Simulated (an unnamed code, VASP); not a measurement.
# Cross-check of K2Te between VASP and the unnamed code, part 2 of 2

Aim: how closely do two programs agree when they are given the same cell, functional and k mesh? The cell is taken from a series of VASP runs on this material, whose earlier steps may have relaxed, scaled or displaced it; both programs get it as it stands.

VASP 6.6.1 and the unnamed code.

So far: Set-up; the unnamed code: elastic constants, LDA.

### 3. VASP: elastic constants, LDA

Level of this step: LDA; plane waves and PAW (Te, K_sv) (VASP).

The same cell, functional (in two slightly different forms), mesh and smearing now go to VASP, with its own data sets and cutoff.

Lines of VASP's logs that name or quote its potential files are left out.

File INCAR:

```
SYSTEM = K2Te
PREC = Accurate
ENCUT = 700
EDIFF = 1E-08
NELM = 100
ISMEAR = 0
SIGMA = 0.03
LREAL = .FALSE.
ALGO = Normal
GGA = CA
NBANDS = 18
LORBIT = 11
LWAVE = .FALSE.
LCHARG = .FALSE.
KPAR = 4
IBRION = 6
NFREE = 2
POTIM = 0.015
ISIF = 3
NSW = 1
```

File POSCAR:

```
K2Te
1.0
    0.0000000000      3.9671937706      3.9671937706
    3.9671937706      0.0000000000      3.9671937706
    3.9671937706      3.9671937706      0.0000000000
Te K
1 2
Direct
    0.0000000000      0.0000000000      0.0000000000
    0.7500000000      0.7500000000      0.7500000000
    0.2500000000      0.2500000000      0.2500000000
```

File KPOINTS:

```
Automatic mesh
0
Gamma
6 6 6
0 0 0
```

The projector-augmented-wave data sets are Te and K_sv (LDA family, release 64).

Launch:

```
> mpirun -np 4 vasp_std
```

Numbers of over 12 decimals in the logs are rounded to 6 here.

Output:

```text
[banner, memory and clock lines left out]
running    4 mpi-ranks, on    1 nodes
 distrk:  each k-point on    1 cores,    4 groups
 distr:  one band on    1 cores,    1 groups

 POSCAR found type information on POSCAR TeK
 POSCAR found :  2 types and       3 ions
 LDA part: xc-table for (Slater(with rela. corr.)+CA(PZ))
 , standard interpolation
 POSCAR, INCAR and KPOINTS ok, starting setup
 FFT: planning ... GRIDC
 FFT: planning ... GRID_SOFT
 FFT: planning ... GRID
 WAVECAR not read
 entering main loop
       N       E                     dE             d eps       ncg     rms          rms(c)
DAV:   1     0.184933903318E+03    0.18493E+03   -0.11759E+04   576   0.139E+03
DAV:   2     0.673474576354E+01   -0.17820E+03   -0.17366E+03   618   0.368E+02
DAV:   3    -0.891308990654E+01   -0.15648E+02   -0.15597E+02   940   0.810E+01
DAV:   4    -0.988754306117E+01   -0.97445E+00   -0.97323E+00   928   0.154E+01
DAV:   5    -0.991395129372E+01   -0.26408E-01   -0.26407E-01   884   0.219E+00    0.545E+00
DAV:   6    -0.935554189958E+01    0.55841E+00   -0.11535E+00   634   0.339E+00    0.425E+00
DAV:   7    -0.925410996444E+01    0.10143E+00   -0.70038E-01   760   0.240E+00    0.220E+00
DAV:   8    -0.925869993332E+01   -0.45900E-02   -0.11482E-01   664   0.159E+00    0.494E-01
DAV:   9    -0.925575781093E+01    0.29421E-02   -0.17429E-02   734   0.483E-01    0.166E-01
DAV:  10    -0.925644680855E+01   -0.68900E-03   -0.13389E-03   736   0.150E-01    0.527E-02
DAV:  11    -0.925653582794E+01   -0.89019E-04   -0.44743E-04   718   0.776E-02    0.397E-02
DAV:  12    -0.925654215901E+01   -0.63311E-05   -0.32346E-05   908   0.229E-02    0.181E-02
DAV:  13    -0.925654752434E+01   -0.53653E-05   -0.48550E-06   664   0.871E-03    0.283E-03
DAV:  14    -0.925654757241E+01   -0.48076E-07   -0.14706E-07   896   0.306E-03    0.145E-03
DAV:  15    -0.925654758354E+01   -0.11123E-07   -0.12121E-08   620   0.647E-04    0.699E-04
DAV:  16    -0.925654758381E+01   -0.27558E-09   -0.11095E-09   502   0.280E-04
   1 F= -.92565476E+01 E0= -.92565476E+01  d E =-.112151E-10
[... from here on, the cycles between the ionic steps are left out ...]
   2 F= -.92544423E+01 E0= -.92544423E+01  d E =-.534210E-21
   3 F= -.92539279E+01 E0= -.92539279E+01  d E =-.561994E-18
   9 F= -.92555190E+01 E0= -.92555190E+01  d E =-.577213E-25
  10 F= -.92555189E+01 E0= -.92555189E+01  d E =-.729641E-25
  11 F= -.92555190E+01 E0= -.92555190E+01  d E =-.346361E-25
  12 F= -.92555190E+01 E0= -.92555190E+01  d E =-.372272E-25
  13 F= -.92555190E+01 E0= -.92555190E+01  d E =-.248211E-25
  14 F= -.92562826E+01 E0= -.92562826E+01  d E =-.156982E-24
  15 F= -.92562826E+01 E0= -.92562826E+01  d E =-.158074E-24
  16 F= -.92563694E+01 E0= -.92563694E+01  d E =-.422350E-27
 Finite differences progress:
  Degree of freedom:   8/  8
  Displacement:        1/  2
  Total:              15/ 16
 bond charge predicted
       N       E                     dE             d eps       ncg     rms          rms(c)
DAV:   1    -0.925412150002E+01    0.22479E-02   -0.14414E+00  1686   0.732E+00    0.161E-01
DAV:   2    -0.925630055570E+01   -0.21791E-02   -0.23810E-02  1840   0.115E+00    0.704E-02
DAV:   3    -0.925637292330E+01   -0.72368E-04   -0.93872E-04  2834   0.156E-01    0.470E-02
DAV:   4    -0.925636869749E+01    0.42258E-05   -0.25273E-05  2202   0.450E-02    0.187E-02
DAV:   5    -0.925636962725E+01   -0.92976E-06   -0.64807E-06  2282   0.192E-02    0.514E-03
DAV:   6    -0.925636936673E+01    0.26052E-06   -0.14951E-06  2168   0.110E-02    0.173E-03
DAV:   7    -0.925636936805E+01   -0.13254E-08   -0.15375E-07  2344   0.326E-03    0.794E-04
DAV:   8    -0.925636937017E+01   -0.21159E-08   -0.86135E-09  1530   0.707E-04
  17 F= -.92563694E+01 E0= -.92563694E+01  d E =-.419846E-27
 Finite differences progress:
  Degree of freedom:   8/  8
  Displacement:        2/  2
  Total:              16/ 16
```

Parts of OUTCAR (step 3):

```text
ion  position               nearest neighbor table
   1  0.000  0.000  0.000-   2 3.44   2 3.44   2 3.44   2 3.44   3 3.44   3 3.44   3 3.44   3 3.44

  LATTYP: Found a face centered cubic cell.
 ALAT       =     7.9343875412

 Subroutine GETGRP returns: Found 48 space group operations
 (whereof 48 operations were pure point group operations)

The static configuration has the point symmetry O_h .

 Found     16 irreducible k-points:

   k-points           NKPTS =     16   k-points in BZ     NKDIM =     16   number of bands    NBANDS=     18

   dimension x,y,z NGX =    48 NGY =   48 NGZ =   48
   dimension x,y,z NGXF=    96 NGYF=   96 NGZF=   96

   ENCUT  =  700.0 eV  51.45 Ry    7.17 a.u.  12.10 12.10 12.10*2*pi/ulx,y,z

   NELECT =      24.0000    total number of electrons

 k-points in reciprocal lattice and weights: Automatic mesh
   0.00000000  0.00000000  0.00000000       0.005
   0.16666667  0.00000000  0.00000000       0.037
   0.33333333  0.00000000  0.00000000       0.037
   0.50000000  0.00000000  0.00000000       0.019
   0.16666667  0.16666667  0.00000000       0.028
   0.33333333  0.16666667  0.00000000       0.111
   0.50000000  0.16666667  0.00000000       0.111
  -0.33333333  0.16666667  0.00000000       0.111
  -0.16666667  0.16666667  0.00000000       0.056
[...]
-0.33333333  0.33333333  0.16666667       0.111
  -0.33333333  0.50000000  0.16666667       0.056

 average (electrostatic) potential at core
       1 -92.6932       2 -36.0361       3 -36.0361

 E-fermi :   0.1258

 k-point     1 :       0.0000    0.0000    0.0000
  band No.  band energies     occupation
    ...
      8     -12.7663      2.00000
      9      -8.7449      2.00000
     10      -0.2025      2.00000
     11      -0.1999      2.00000
     12      -0.1973      2.00000
     13       2.0506      0.00000
     14       4.7528      0.00000
     15       4.7529      0.00000
     16       6.5922      0.00000
     17       6.6007      0.00000
    ...

 k-point     2 :       0.1667    0.0000    0.0000
  band No.  band energies     occupation
    ...
      8     -12.7772      2.00000
      9      -8.6982      2.00000
     10      -0.4682      2.00000
     11      -0.1792      2.00000
     12      -0.1767      2.00000
     13       2.6339      0.00000
     14       4.7466      0.00000
     15       4.7496      0.00000
     16       6.2018      0.00000
     17       6.3561      0.00000
    ...

 k-point     3 :       0.3333    0.0000    0.0000
  band No.  band energies     occupation
    ...
      8     -12.8059      2.00000
      9      -8.6065      2.00000
     10      -0.7977      2.00000
     11      -0.1332      2.00000
     12      -0.1327      2.00000
     13       3.5503      0.00000
     14       4.7934      0.00000
     15       4.8016      0.00000
     16       5.1484      0.00000
     17       6.3998      0.00000
    ...

  Total        0.0155478      0.0157870      0.0157870      0.0000000     -0.0278562      0.0000000
  in kB        0.1994796      0.2025484      0.2025484      0.0000000     -0.3573979      0.0000000
  external PRESSURE =       0.2015255 kB  Pullay stress =       0.0000000 kB

  energy-cutoff  :      700.00
  volume of cell :      124.88
      direct lattice vectors                 reciprocal lattice vectors
     0.000000000  3.967193771  3.967193771    -0.126033672  0.126033672  0.126033672
     3.967193771  0.000000000  3.967193771     0.126033672 -0.126033672  0.126033672
     3.967193771  3.967193771  0.000000000     0.126033672  0.126033672 -0.126033672

 POSITION                                       TOTAL-FORCE (eV/Angst)
 -----------------------------------------------------------------------------------
      0.00000      0.00000      0.00000        -0.017630     -0.000000     -0.000000
      5.93579      5.95079      5.95079         0.023698      0.000000      0.000000
      1.98360      1.98360      1.98360        -0.006068      0.000000      0.000000
 -----------------------------------------------------------------------------------
    total drift:                                0.000020      0.000000      0.000000

  FREE ENERGIE OF THE ION-ELECTRON SYSTEM (eV)
  ---------------------------------------------------
  free  energy   TOTEN  =        -9.2563693702 eV

  energy  without entropy=       -9.2563693702  energy(sigma->0) =       -9.25636937

  SYMMETRIZED ELASTIC MODULI (kBar)
 Direction    XX          YY          ZZ          XY          YZ          ZX
 --------------------------------------------------------------------------------
 XX         269.3256    118.6144    118.6144      0.0000      0.0000     -0.0000
 YY         118.6144    269.3256    118.6144     -0.0000     -0.0000     -0.0000
 ZZ         118.6144    118.6144    269.3256     -0.0000      0.0000     -0.0000
 XY           0.0000     -0.0000     -0.0000    117.7599      0.0000      0.0000
 YZ           0.0000     -0.0000      0.0000      0.0000    117.7599     -0.0000
 ZX          -0.0000     -0.0000     -0.0000      0.0000     -0.0000    117.7599
 --------------------------------------------------------------------------------

 Eigenvectors and eigenvalues of the dynamical matrix
 ----------------------------------------------------

   1 f  =    3.526947 THz    22.160464 2PiTHz  117.646301 cm-1    14.586276 meV
             X         Y         Z           dx          dy          dz
      0.000000  0.000000  0.000000    -0.000000   -0.000000   -0.000000
      5.950791  5.950791  5.950791    -0.337074   -0.613302    0.101200
      1.983597  1.983597  1.983597     0.337074    0.613302   -0.101200

   2 f  =    3.526947 THz    22.160464 2PiTHz  117.646301 cm-1    14.586276 meV
             X         Y         Z           dx          dy          dz
      0.000000  0.000000  0.000000    -0.000000    0.000000   -0.000000
      5.950791  5.950791  5.950791    -0.587252    0.351938    0.176847
      1.983597  1.983597  1.983597     0.587252   -0.351938   -0.176847

   3 f  =    3.526947 THz    22.160464 2PiTHz  117.646301 cm-1    14.586276 meV
             X         Y         Z           dx          dy          dz
      0.000000  0.000000  0.000000     0.000000   -0.000000    0.000000
      5.950791  5.950791  5.950791     0.203755   -0.000255    0.677114
      1.983597  1.983597  1.983597    -0.203755    0.000255   -0.677114

   4 f  =    3.443842 THz    21.638300 2PiTHz  114.874220 cm-1    14.242582 meV
             X         Y         Z           dx          dy          dz
      0.000000  0.000000  0.000000    -0.002524    0.616357    0.000268
      5.950791  5.950791  5.950791     0.002280   -0.556816   -0.000242
      1.983597  1.983597  1.983597     0.002280   -0.556816   -0.000242

   5 f  =    3.443842 THz    21.638300 2PiTHz  114.874220 cm-1    14.242582 meV
             X         Y         Z           dx          dy          dz
      0.000000  0.000000  0.000000    -0.554427   -0.002153   -0.269273
      5.950791  5.950791  5.950791     0.500869    0.001945    0.243261
      1.983597  1.983597  1.983597     0.500869    0.001945    0.243261

   6 f  =    3.443842 THz    21.638300 2PiTHz  114.874220 cm-1    14.242582 meV
             X         Y         Z           dx          dy          dz
      0.000000  0.000000  0.000000    -0.269270   -0.001344    0.554431
      5.950791  5.950791  5.950791     0.243258    0.001214   -0.500872
      1.983597  1.983597  1.983597     0.243258    0.001214   -0.500872

   7 f/i=    0.000237 THz     0.001487 2PiTHz    0.007895 cm-1     0.000979 meV
             X         Y         Z           dx          dy          dz
      0.000000  0.000000  0.000000     0.781262    0.098611    0.002105
      5.950791  5.950791  5.950791     0.432401    0.054578    0.001165
      1.983597  1.983597  1.983597     0.432401    0.054578    0.001165

   8 f/i=    0.000237 THz     0.001487 2PiTHz    0.007895 cm-1     0.000979 meV
             X         Y         Z           dx          dy          dz
      0.000000  0.000000  0.000000     0.007831   -0.045262   -0.786122
      5.950791  5.950791  5.950791     0.004334   -0.025051   -0.435091
      1.983597  1.983597  1.983597     0.004334   -0.025051   -0.435091

   9 f/i=    0.000237 THz     0.001487 2PiTHz    0.007895 cm-1     0.000979 meV
             X         Y         Z           dx          dy          dz
      0.000000  0.000000  0.000000    -0.098322    0.779952   -0.045886
      5.950791  5.950791  5.950791    -0.054418    0.431677   -0.025396
      1.983597  1.983597  1.983597    -0.054418    0.431677   -0.025396

 ELASTIC MODULI CONTR FROM IONIC RELAXATION (kBar)
 Direction    XX          YY          ZZ          XY          YZ          ZX
 --------------------------------------------------------------------------------
 XX          -0.0000     -0.0000     -0.0000     -0.0000     -0.0000      0.0000
 YY          -0.0000     -0.0000     -0.0000     -0.0000     -0.0000      0.0000
 ZZ          -0.0000     -0.0000     -0.0000      0.0000     -0.0000      0.0000
 XY          -0.0000     -0.0000      0.0000    -44.3788     -0.0000     -0.0000
 YZ          -0.0000     -0.0000     -0.0000     -0.0000    -44.3788      0.0000
 ZX           0.0000      0.0000      0.0000     -0.0000      0.0000    -44.3788
 --------------------------------------------------------------------------------

 TOTAL ELASTIC MODULI (kBar)
 Direction    XX          YY          ZZ          XY          YZ          ZX
 --------------------------------------------------------------------------------
 XX         269.3256    118.6144    118.6144      0.0000      0.0000      0.0000
 YY         118.6144    269.3256    118.6144     -0.0000     -0.0000     -0.0000
 ZZ         118.6144    118.6144    269.3256     -0.0000     -0.0000      0.0000
 XY           0.0000     -0.0000     -0.0000     73.3811     -0.0000     -0.0000
 YZ           0.0000     -0.0000     -0.0000     -0.0000     73.3811      0.0000
 ZX           0.0000     -0.0000      0.0000     -0.0000      0.0000     73.3811
 --------------------------------------------------------------------------------

 total charge
# of ion       s       p       d       tot
------------------------------------------
    1        1.344   2.122   0.001   3.466
    2        1.967   5.561   0.034   7.561
    3        1.967   5.561   0.034   7.561
--------------------------------------------------
tot          5.277  13.243   0.069  18.589

[... 3 further parts left out ...]
```

CONTCAR:

```
K2Te
   1.00000000000000
     0.0000000000000000    3.9671937705999998    3.9671937705999998
     3.9671937705999998    0.0000000000000000    3.9671937705999998
     3.9671937705999998    3.9671937705999998    0.0000000000000000
  Te              K
     1     2
Direct
     0.0000000000000000    0.0000000000000000    0.0000000000000000
     0.7518905050858823    0.7481094949141177    0.7481094949141176
     0.2500000000000000    0.2500000000000000    0.2500000000000000
```

The last energy, forces, stress and levels in OUTCAR belong to the last displaced cell, not to the cell of POSCAR.

### 4. Side by side

Known differences besides the potentials themselves: the two LDA forms differ slightly; the data sets hold 34 valence electrons in the unnamed code (default PAW (the set named soft_2) files) and 24 in VASP; the cutoff is 420 eV in the unnamed code and 700 eV in VASP; VASP's log shows a relativistic correction to its local exchange, the unnamed code's none. Total energies have different zeros and are not compared.

Both answers:

```tsv
quantity	unnamed code	VASP	difference
C11 (GPa)	26.7	26.9	-0.89 %
C22 (GPa)	26.7	26.9	-0.89 %
C33 (GPa)	26.7	26.9	-0.89 %
C12 (GPa)	11.5	11.9	-3.20 %
C13 (GPa)	11.5	11.9	-3.20 %
C23 (GPa)	11.5	11.9	-3.20 %
C44 (GPa)	7.4	7.3	+0.41 %
C55 (GPa)	7.4	7.3	+0.41 %
C66 (GPa)	7.4	7.3	+0.41 %
```

### 5. What came out

```json
{
 "difference in C12 (elastic constants, LDA)": "-3.2 %"
}
```

The difference in C12 is -3.2 % (elastic constants, LDA), within the 5 % picked in this series as the mark of a large difference. How closely two codes agree says nothing of how well the functional describes the real material.

[Lines on the potential files, build, host, timing and source positions are cut from VASP's logs without a mark.]

[Logs are printed without paths, hosts, clocks, repeated set-up lines and the standing remarks that a program may print on its own settings, such as how far it seeks lower states.]

[Hosts, paths, dates, database ids (printed as entryN), source tags and the programs' standing remarks are cut or masked in the printed files.]
